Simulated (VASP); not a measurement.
# BaSn (Cmcm) in VASP: single point with r2SCAN

Aim: the single point of BaSn with r2SCAN.

Everything below comes from runs of VASP 6.6.1. Logs are shortened: lines on timing, memory, paths and dates and some standing lists are left out, and cuts for length are marked.

## 1. The cell of the first run

It takes space group Cmcm (No. 63, orthorhombic). The conventional cell has a = 5.434 Å, b = 12.819 Å, c = 4.776 Å, α = 90.00°, β = 90.00°, γ = 90.00°. Within 4.9 Å of Ba (site symmetry m2m) lie 7 Sn at 3.70 to 3.78 Å and 8 Ba at 4.17 to 4.78 Å. Sn (site symmetry m2m) has 2 Sn at 3.02 Å and 7 Ba at 3.70 to 3.78 Å within 4.0 Å.

## 2. Single point, r2SCAN

Input file POSCAR:

```
BaSn
1.0
    2.7169903100     -6.4095664500      0.0000000000
    2.7169903100      6.4095664500      0.0000000000
    0.0000000000      0.0000000000      4.7761911900
Ba Sn
2 2
Direct
    0.8664300703      0.1335699297      0.2500000000
    0.1335699297      0.8664300703      0.7500000000
    0.5717961753      0.4282038247      0.2500000000
    0.4282038247      0.5717961753      0.7500000000
```

Input file INCAR.step1:

```
SYSTEM = BaSn
PREC = Accurate ; ENCUT = 520
ISMEAR = -1 ; SIGMA = 0.1
LREAL = .FALSE. ; LASPH = .TRUE.
NELM = 100 ; NBANDS = 32
GGA = PE ; ALGO = Normal
EDIFF = 1E-4 ; LWAVE = .TRUE.
LCHARG = .FALSE.
```

Input file INCAR.step2:

```
SYSTEM = BaSn
PREC = Accurate ; ENCUT = 520
EDIFF = 1E-7 ; ISMEAR = -1
SIGMA = 0.1 ; LREAL = .FALSE.
LASPH = .TRUE. ; NELM = 100
ALGO = Normal ; ISIF = 2
LWAVE = .FALSE. ; LCHARG = .FALSE.
METAGGA = R2SCAN ; LMIXTAU = .TRUE.
NBANDS = 32 ; ISTART = 1
```

Input file KPOINTS:

```
regular mesh
0
G
  7 7 7
  0 0 0
```

Potentials or basis: VASP PAW PBE potentials, release 64 (Ba_sv, Sn_d).

Run with:

```console
cat potpaw_PBE.64/Ba_sv/POTCAR potpaw_PBE.64/Sn_d/POTCAR > POTCAR
cp INCAR.step1 INCAR
mpirun -np 1 vasp_std > vasp.out
cp INCAR.step2 INCAR
mpirun -np 1 vasp_std > vasp.out
```

OUTCAR:

```text
SYSTEM = BaSn
   PREC = Accurate
   ENCUT = 520
   EDIFF = 1E-7
   ISMEAR = -1
   LREAL = .FALSE.
   LASPH = .TRUE.
   NELM = 100
   ISIF = 2
   METAGGA = R2SCAN
   ISTART = 1

 ion  position               nearest neighbor table
   1  0.866  0.134  0.250-   4 3.70   4 3.70   4 3.70   4 3.70   3 3.78   3 3.78   3 3.78   2 4.17
                             2 4.17   2 4.69   2 4.69   2 4.69   2 4.69
   2  0.134  0.866  0.750-   3 3.70   3 3.70   3 3.70   3 3.70   4 3.78   4 3.78   4 3.78   1 4.17
                             1 4.17   1 4.69   1 4.69   1 4.69   1 4.69
   3  0.572  0.428  0.250-   4 3.02   4 3.02   2 3.70   2 3.70   2 3.70   2 3.70   1 3.78   1 3.78
                             1 3.78
   4  0.428  0.572  0.750-   3 3.02   3 3.02   1 3.70   1 3.70   1 3.70   1 3.70   2 3.78   2 3.78
                             2 3.78

  LATTYP: Found a base centered orthorhombic cell.
 ALAT       =     5.4339806200
 B/A-ratio  =     2.3590685717
 C/A-ratio  =     0.8789488819

  Lattice vectors:

 A1 = (   2.7169903100,  -6.4095664500,   0.0000000000)
 A2 = (   2.7169903100,   6.4095664500,   0.0000000000)
 A3 = (   0.0000000000,   0.0000000000,   4.7761911900)

Analysis of symmetry for initial positions (statically):
=====================================================================
 Subroutine PRICEL returns:
 Original cell was already a primitive cell.

 Routine SETGRP: Setting up the symmetry group for a
 base centered orthorhombic supercell.

 Subroutine GETGRP returns: Found  8 space group operations
 (whereof  4 operations were pure point group operations)
 out of a pool of  8 trial point group operations.

The static configuration has the point symmetry C_2h.
 The point group associated with its full space group is D_2h.

Analysis of symmetry for dynamics (positions and initial velocities):
=====================================================================
 Subroutine PRICEL returns:
 Original cell was already a primitive cell.

 Routine SETGRP: Setting up the symmetry group for a
 base centered orthorhombic supercell.

 Subroutine GETGRP returns: Found  8 space group operations
 (whereof  4 operations were pure point group operations)
 out of a pool of  8 trial point group operations.

The dynamic configuration has the point symmetry C_2h.
 The point group associated with its full space group is D_2h.

 Subroutine INISYM returns: Found  8 space group operations
 (whereof  4 operations are pure point group operations),
 and found     1 'primitive' translations

----------------------------------------------------------------------------------------

                                     Primitive cell

  volume of cell :     166.3522

  direct lattice vectors                    reciprocal lattice vectors
     2.716990310 -6.409566450  0.000000000     0.184027156 -0.078008396  0.000000000
     2.716990310  6.409566450  0.000000000     0.184027156  0.078008396  0.000000000
     0.000000000  0.000000000  4.776191190     0.000000000  0.000000000  0.209371853

  length of vectors
     6.961650553  6.961650553  4.776191190     0.199878223  0.199878223  0.209371853

  position of ions in fractional coordinates (direct lattice)
     0.866430070  0.133569930  0.250000000
     0.133569930  0.866430070  0.750000000
     0.571796175  0.428203825  0.250000000
     0.428203825  0.571796175  0.750000000

  ion indices of the primitive-cell ions
   primitive index   ion index
                 1           1
                 2           2
                 3           3
                 4           4

----------------------------------------------------------------------------------------

 KPOINTS: regular mesh

Automatic generation of k-mesh.
 Grid dimensions read from file:
 generate k-points for:    7    7    7

 Generating k-lattice:

  Cartesian coordinates                     Fractional coordinates (reciprocal lattice)
     0.026289594 -0.011144057  0.000000000     0.142857143  0.000000000  0.000000000
     0.026289594  0.011144057  0.000000000     0.000000000  0.142857143  0.000000000
     0.000000000  0.000000000  0.029910265     0.000000000  0.000000000  0.142857143

  Length of vectors
     0.028554032  0.028554032  0.029910265

  Shift w.r.t. Gamma in fractional coordinates (k-lattice)
     0.000000000  0.000000000  0.000000000

 Subroutine IBZKPT returns following result:
 ===========================================

 Found     64 irreducible k-points:

 Following reciprocal coordinates:
            Coordinates               Weight
  0.000000  0.000000  0.000000      1.000000
  0.142857 -0.000000  0.000000      4.000000
  0.285714  0.000000  0.000000      4.000000
  0.428571  0.000000  0.000000      4.000000
  0.142857  0.142857  0.000000      2.000000
  0.285714  0.142857  0.000000      4.000000
[... 16 lines left out ...]
  0.428571  0.142857  0.142857      8.000000
 -0.428571  0.142857  0.142857      8.000000
 [... further k-points ...]
   k-points           NKPTS =     64   k-points in BZ     NKDIM =     64   number of bands    NBANDS=     32
   number of dos      NEDOS =    301   number of ions     NIONS =      4
   total plane-waves  NPLWV = 104976
   dimension x,y,z NGX =    54 NGY =   54 NGZ =   36
   dimension x,y,z NGXF=   108 NGYF=  108 NGZF=   72
   ions per type =               2   2
   NGX,Y,Z   is equivalent  to a cutoff of  12.90, 12.90, 12.53 a.u.
   NGXF,Y,Z  is equivalent  to a cutoff of  25.79, 25.79, 25.06 a.u.
 SYSTEM =  BaSn
   PREC   = accura    normal or accurate (medium, high low for compatibility)
   ISTART =      1    job   : 0-new  1-cont  2-samecut
   ICHARG =      0    charge: 1-file 2-atom 10-const
   ISPIN  =      1    spin polarized calculation?
   LNONCOLLINEAR =      F non collinear calculations
   LSORBIT =      F    spin-orbit coupling
   LASPH  =      T    aspherical Exc in radial PAW
   ENCUT  =  520.0 eV  38.22 Ry    6.18 a.u.  12.94 12.94  8.88*2*pi/ulx,y,z
   NELM   =    100;   NELMIN=  2; NELMDL=  0     # of ELM steps
   EDIFF  = 0.1E-06   stopping-criterion for ELM
   LREAL  =      F    real-space projection
   EDIFFG = 0.1E-05   stopping-criterion for IOM
   NSW    =      0    number of steps for IOM
   IBRION =     -1    ionic relax: 0-MD 1-quasi-New 2-CG
   NFREE  =      0    steps in history (QN), initial steepest desc. (CG)
   ISIF   =      2    stress and relaxation
   ISYM   =      2    0-nonsym 1-usesym 2-fastsym
   POTIM  = 0.5000    time-step for ionic-motion
   TEBEG  =    0.0;   TEEND  =   0.0 temperature during run
   PSTRESS=    0.0 pullay stress
   NELECT =      48.0000    total number of electrons
   NUPDOWN=      -1.0000    fix difference up-down
   EMIN   =  10.00;   EMAX   =-10.00  energy-range for DOS
   EFERMI =   0.00;   METHOD = LEGACY
   ISMEAR =    -1;   SIGMA  =   0.10  broadening in eV -4-tet -1-fermi 0-gaus
   EFERMI_NEDOS =   21; number of points for ismear=-14 and -15
   IALGO  =     38    algorithm
   IMIX   =      4    mixing-type and parameters
     AMIX     =   0.40;   BMIX     =  1.00
     AMIX_MAG =   1.60;   BMIX_MAG =  1.00
  volume/ion in A,a.u.               =      41.59       280.65
  Fermi-wavevector in a.u.,A,eV,Ry     =   1.081797  2.044300 15.922690  1.170285
  Thomas-Fermi vector in A             =   2.217822
   LORBIT       =      0    0 simple, 1 ext, 2 COOP (PROOUT), +10 PAW based schemes
   METAGGA = R2SCAN    functional components
   LHFCALC =     F    Hartree Fock is set to
   AEXX    =    0.0000 exact exchange contribution
   IVDW    =     0    specifies the selected vdW correction
   LEPSILON=     F    determine dielectric tensor
   LRPA    =     F    only Hartree local field effects (RPA)
 non-spin polarized calculation
  energy-cutoff  :      520.00
  volume of cell :      166.35
 maximum number of plane-waves:      4513
 NGX is ok and might be reduce to    54
   NGX = 25   NGY = 25   NGZ = 17

 number of electron      48.0000003 magnetization

 Free energy of the ion-electron system (eV)
  ---------------------------------------------------
  ext. energy  EPLUGINS =         0.00000000
  ---------------------------------------------------
  free energy    TOTEN  =      -105.67270061 eV

  energy without entropy =     -105.62987865  energy(sigma->0) =     -105.65128963

 E-fermi :   3.9597     XC(G=0):  -9.0202

 val. band max:        3.9444211477   @ k =   0.4286   0.4286   0.1429
 cond. band min:       3.9966073118   @ k =  -0.1429   0.1429   0.4286
 fundamental gap:      0.0521861641
 Fermi energy:         3.9596699971

 k-point     1 :       0.0000    0.0000    0.0000
  band No.  band energies     occupation
      1     -25.6918      2.00000
      2     -25.6440      2.00000
      3     -17.8929      2.00000
      4     -17.7992      2.00000
      5     -17.7341      2.00000
      6     -17.7294      2.00000
[... 24 lines left out ...]
     31       6.9248      0.00000
     32       7.3316      0.00000

 k-point     2 :       0.1429   -0.0000    0.0000
  band No.  band energies     occupation
      1     -25.6902      2.00000
      2     -25.6450      2.00000
      3     -17.8928      2.00000
      4     -17.7995      2.00000
      5     -17.7339      2.00000
      6     -17.7297      2.00000
[... 24 lines left out ...]
     31       7.3180      0.00000
     32       7.3603      0.00000

 k-point     3 :       0.2857    0.0000    0.0000
  band No.  band energies     occupation
      1     -25.6865      2.00000
      2     -25.6477      2.00000
      3     -17.8928      2.00000
      4     -17.8003      2.00000
      5     -17.7337      2.00000
      6     -17.7303      2.00000
[... 24 lines left out ...]
     31       7.4037      0.00000
     32       7.9679      0.00000

 k-point     4 :       0.4286    0.0000    0.0000
  band No.  band energies     occupation
      1     -25.6830      2.00000
      2     -25.6502      2.00000
      3     -17.8927      2.00000
      4     -17.8009      2.00000
      5     -17.7335      2.00000
      6     -17.7308      2.00000
[... 24 lines left out ...]
     31       7.2316      0.00000
     32       7.3355      0.00000

 k-point     5 :       0.1429    0.1429    0.0000
  band No.  band energies     occupation
      1     -25.6879      2.00000
      2     -25.6462      2.00000
      3     -17.8928      2.00000
      4     -17.8002      2.00000
      5     -17.7337      2.00000
      6     -17.7303      2.00000
[... 584 lines left out ...]
     31       7.3817      0.00000
     32       7.8016      0.00000

 k-point    22 :       0.2857    0.1429    0.1429
  band No.  band energies     occupation
      1     -25.6813      2.00000
      2     -25.6497      2.00000
      3     -17.8898      2.00000
      4     -17.7876      2.00000
      5     -17.7453      2.00000
      6     -17.7292      2.00000
[... 24 lines left out ...]
     31       7.3014      0.00000
     32       8.1242      0.00000

 k-point    23 :       0.4286    0.1429    0.1429
  band No.  band energies     occupation
      1     -25.6790      2.00000
      2     -25.6520      2.00000
      3     -17.8898      2.00000
      4     -17.7879      2.00000
      5     -17.7453      2.00000
      6     -17.7292      2.00000
[... 24 lines left out ...]
     31       7.3108      0.00000
     32       7.8568      0.00000

 k-point    24 :      -0.4286    0.1429    0.1429
  band No.  band energies     occupation
      1     -25.6800      2.00000
      2     -25.6517      2.00000
      3     -17.8897      2.00000
      4     -17.7876      2.00000
      5     -17.7455      2.00000
      6     -17.7291      2.00000
[... 24 lines left out ...]
     31       7.0463      0.00000
     32       7.8654      0.00000

 [... further k-points ...]

------------------------ aborting loop because EDIFF is reached ----------------------------------------

  FORCE on cell =-STRESS in cart. coord.  units (eV):
  Direction    XX          YY          ZZ          XY          YZ          ZX
  --------------------------------------------------------------------------------------
  -------------------------------------------------------------------------------------
  Total       -1.0232756     -0.8305283     -0.9810988      0.0000000      0.0000000      0.0000000
  in kB       -9.8554118     -7.9990167     -9.4491970      0.0000000      0.0000000      0.0000000
  external PRESSURE =      -9.1012085 kB  Pullay stress =       0.0000000 kB

 VOLUME and BASIS-vectors are now :
 -----------------------------------------------------------------------------
  energy-cutoff  :      520.00
  volume of cell :      166.35
      direct lattice vectors                 reciprocal lattice vectors
     2.716990310 -6.409566450  0.000000000     0.184027156 -0.078008396  0.000000000
     2.716990310  6.409566450  0.000000000     0.184027156  0.078008396  0.000000000
     0.000000000  0.000000000  4.776191190     0.000000000  0.000000000  0.209371853

 POSITION                                       TOTAL-FORCE (eV/Angst)
 -----------------------------------------------------------------------------------
      2.71699     -4.69732      1.19405         0.000000      0.032036      0.000000
      2.71699      4.69732      3.58214         0.000000     -0.032036      0.000000
      2.71699     -0.92036      1.19405         0.000000     -0.000645      0.000000
      2.71699      0.92036      3.58214         0.000000      0.000645     -0.000000
 -----------------------------------------------------------------------------------
    total drift:                                0.000000     -0.000000     -0.000000

  FREE ENERGIE OF THE ION-ELECTRON SYSTEM (eV)
  ---------------------------------------------------
  free  energy   TOTEN  =      -105.6727006097 eV

  energy  without entropy=     -105.6298786465  energy(sigma->0) =     -105.65128963
```

Wall time 18 min (1 thread of Intel Xeon Platinum 8488C (Sapphire Rapids), shared host); peak memory 0.55 GiB.

What came out:

| Quantity | Value |
| --- | --- |
| Free energy | -105.6727 eV |
| Pressure | -0.9 GPa |
| Largest force | 0.032 eV/Å |
| Band gap on the k mesh | zero (bands 24 and 25 overlap by 0.32 eV) |

Forces in eV/Å, atoms in the order of the input:
```
Ba   0.000  0.032  0.000
Ba   0.000 -0.032  0.000
Sn   0.000 -0.001  0.000
Sn   0.000  0.001  0.000
```

Stress tensor (GPa, compression positive):
```
-0.99  0.00  0.00
 0.00 -0.80  0.00
 0.00  0.00 -0.94
```

Caveat: the PAW data sets were made with another functional, which shifts forces and pressure a little; spin-orbit coupling is left out, which moves the levels of the heavy elements.

The gap in the log of VASP goes by the Fermi energy; the results here count the filled bands.